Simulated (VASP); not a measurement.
ReSb:

```
CELL_PARAMETERS angstrom
1.49039 -2.14176 0.00000
1.49039 2.14176 0.00000
0.00000 0.00000 4.16460
ATOMIC_POSITIONS crystal
Sb 0.50000 0.50000 0.50000
Re 0.00000 0.00000 0.00000
```

The cell comes from a database or a generator and needn't be the stable form of this composition.

The cell isn't the ideal one: Ta -> Sb on all its sites, in the parent's cell.

* Program: VASP 6.6.1
* Task: relaxation of cell and atoms
* Functional: PBE
* Potentials or basis: VASP PAW PBE potentials, release 64 (Sb, Re)
* Cutoff: 600 eV
* k mesh: 8 × 8 × 6
* Occupations: gaussian, width 0.1 eV
* Spin: no spin polarisation

At the start: pressure 129.3 GPa; volume 13.29 Å³/atom.

Question: How do energy, volume and symmetry change on relaxing?

Answer: Over 15 steps the energy falls by 1780.6 meV/atom and the volume is 18.90 Å³/atom (+42.1 %); space group Cmmm (No. 65, to 0.05 Å).

Step by step:
| step | energy change (eV) | largest force (eV/Å) | pressure (GPa) | volume (Å³) |
| --- | --- | --- | --- | --- |
| 1 | 0.0000 | 0.0000 | 129.34 | 26.59 |
| 2 | 3.2913 | 0.0000 | -15.53 | 92.33 |
| 3 | 0.5310 | 0.0000 | -22.50 | 68.50 |
| 4 | -1.7011 | 0.0000 | -24.58 | 53.35 |
| 5 | -3.3396 | 0.0000 | -4.05 | 38.45 |
| 6 | -3.3446 | 0.0000 | -0.59 | 37.59 |
| 7 | -3.3451 | 0.0000 | -1.69 | 37.85 |
| 8 | -3.5330 | 0.0000 | 1.08 | 37.28 |
| 9 | -3.5416 | 0.0000 | 2.38 | 37.13 |
| 10 | -3.5416 | 0.0000 | 2.68 | 37.10 |
| 11 | -3.5495 | 0.0000 | -2.81 | 38.51 |
| 12 | -3.5533 | 0.0000 | -0.97 | 38.00 |
| 13 | -3.5603 | 0.0000 | -0.28 | 37.90 |
| 14 | -3.5605 | 0.0000 | -0.16 | 37.88 |
| 15 | -3.5612 | 0.0000 | -0.10 | 37.79 |

Final structure:
```xyz
2
Lattice="1.6211 -2.6868 0.0000 1.6211 2.6868 0.0000 0.0000 0.0000 4.3383" Properties=species:S:1:pos:R:3 pbc="T T T"
Sb    1.6211    0.0000    2.1692
Re    1.6211   -2.6868    0.0000
```

Caveat: the volume moved by over 15 % at a fixed basis, so the end points are rough.

The PBE cell relaxation behind this (2 atoms in its input) needed 3.4 min of wall time on one MPI rank of Intel Xeon Platinum 8259CL (Skylake/Cascade Lake). Launch command: `mpirun -np 1 vasp_std > vasp.out`. The host was shared with other jobs, which can slow a run.
